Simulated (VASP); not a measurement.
Set up this calculation in VASP 6.6.1, as the native input.

| Quantity | Value |
| --- | --- |
| Task | single point |
| Functional | PBE |
| Potentials or basis | VASP PAW PBE potentials, release 64 (Li_sv, C, N, O) |
| Cutoff | 520 eV |
| k mesh | 5 × 5 × 5 |
| Occupations | gaussian, width 0.01 eV |
| Spin | no spin polarisation |
| Dipole correction | no |
| Further INCAR settings | ALGO = Normal; EDIFF = 1e-06; NBANDS = 17 |

The structure of LiCNO lies in POSCAR:

```
LiCNO
1.0
    1.6439900000      0.9491600000      4.7620500000
   -1.6439900000      0.9491600000      4.7620500000
    0.0000000000     -1.8983100000      4.7620500000
Li C N O
1 1 1 1
Direct
   -0.0040858505      0.0229933656     -0.0067724885
    0.5001730831      0.4900088158      0.5030521328
    0.4314206973      0.3900022045      0.4220647438
    0.5700505429      0.6021962856      0.5772455967
```

The cell comes from a database or a generator and needn't be the stable form of this composition.

These files were run (other wordings do the same):

INCAR

```
SYSTEM = LiCNO
PREC = Accurate
ENCUT = 520
EDIFF = 1E-6
ISMEAR = 0
SIGMA = 0.01
LREAL = .FALSE.
LASPH = .TRUE.
NELM = 100
ALGO = Normal
ISIF = 2
LWAVE = .FALSE.
LCHARG = .TRUE.
GGA = PE
LELF = .TRUE.
LVHAR = .TRUE.
NBANDS = 17
```

KPOINTS

```
Automatic mesh
0
G
  5 5 5
  0 0 0
```

Potentials or basis: VASP PAW PBE potentials, release 64 (Li_sv, C, N, O).

Run with:

```console
$ cat potpaw_PBE.64/Li_sv/POTCAR potpaw_PBE.64/C/POTCAR potpaw_PBE.64/N/POTCAR potpaw_PBE.64/O/POTCAR > POTCAR
$ mpirun -np 1 vasp_std > vasp.out
```

It gave:

- Largest force: 0.411 eV/Å
- Band gap on the k mesh: 4.76 eV, indirect (least direct gap 4.94 eV)

Caveat: the k mesh is coarse (spacing up to 0.45 Å⁻¹), so the values aren't converged; the standard files for N, O and F lose accuracy on very short bonds; an odd mesh through Γ misses points on the zone boundary, where band edges often lie.

It took 88 s on 1 thread of AMD EPYC 9R14 (Zen 4), on a shared host, peak memory 0.22 GiB.
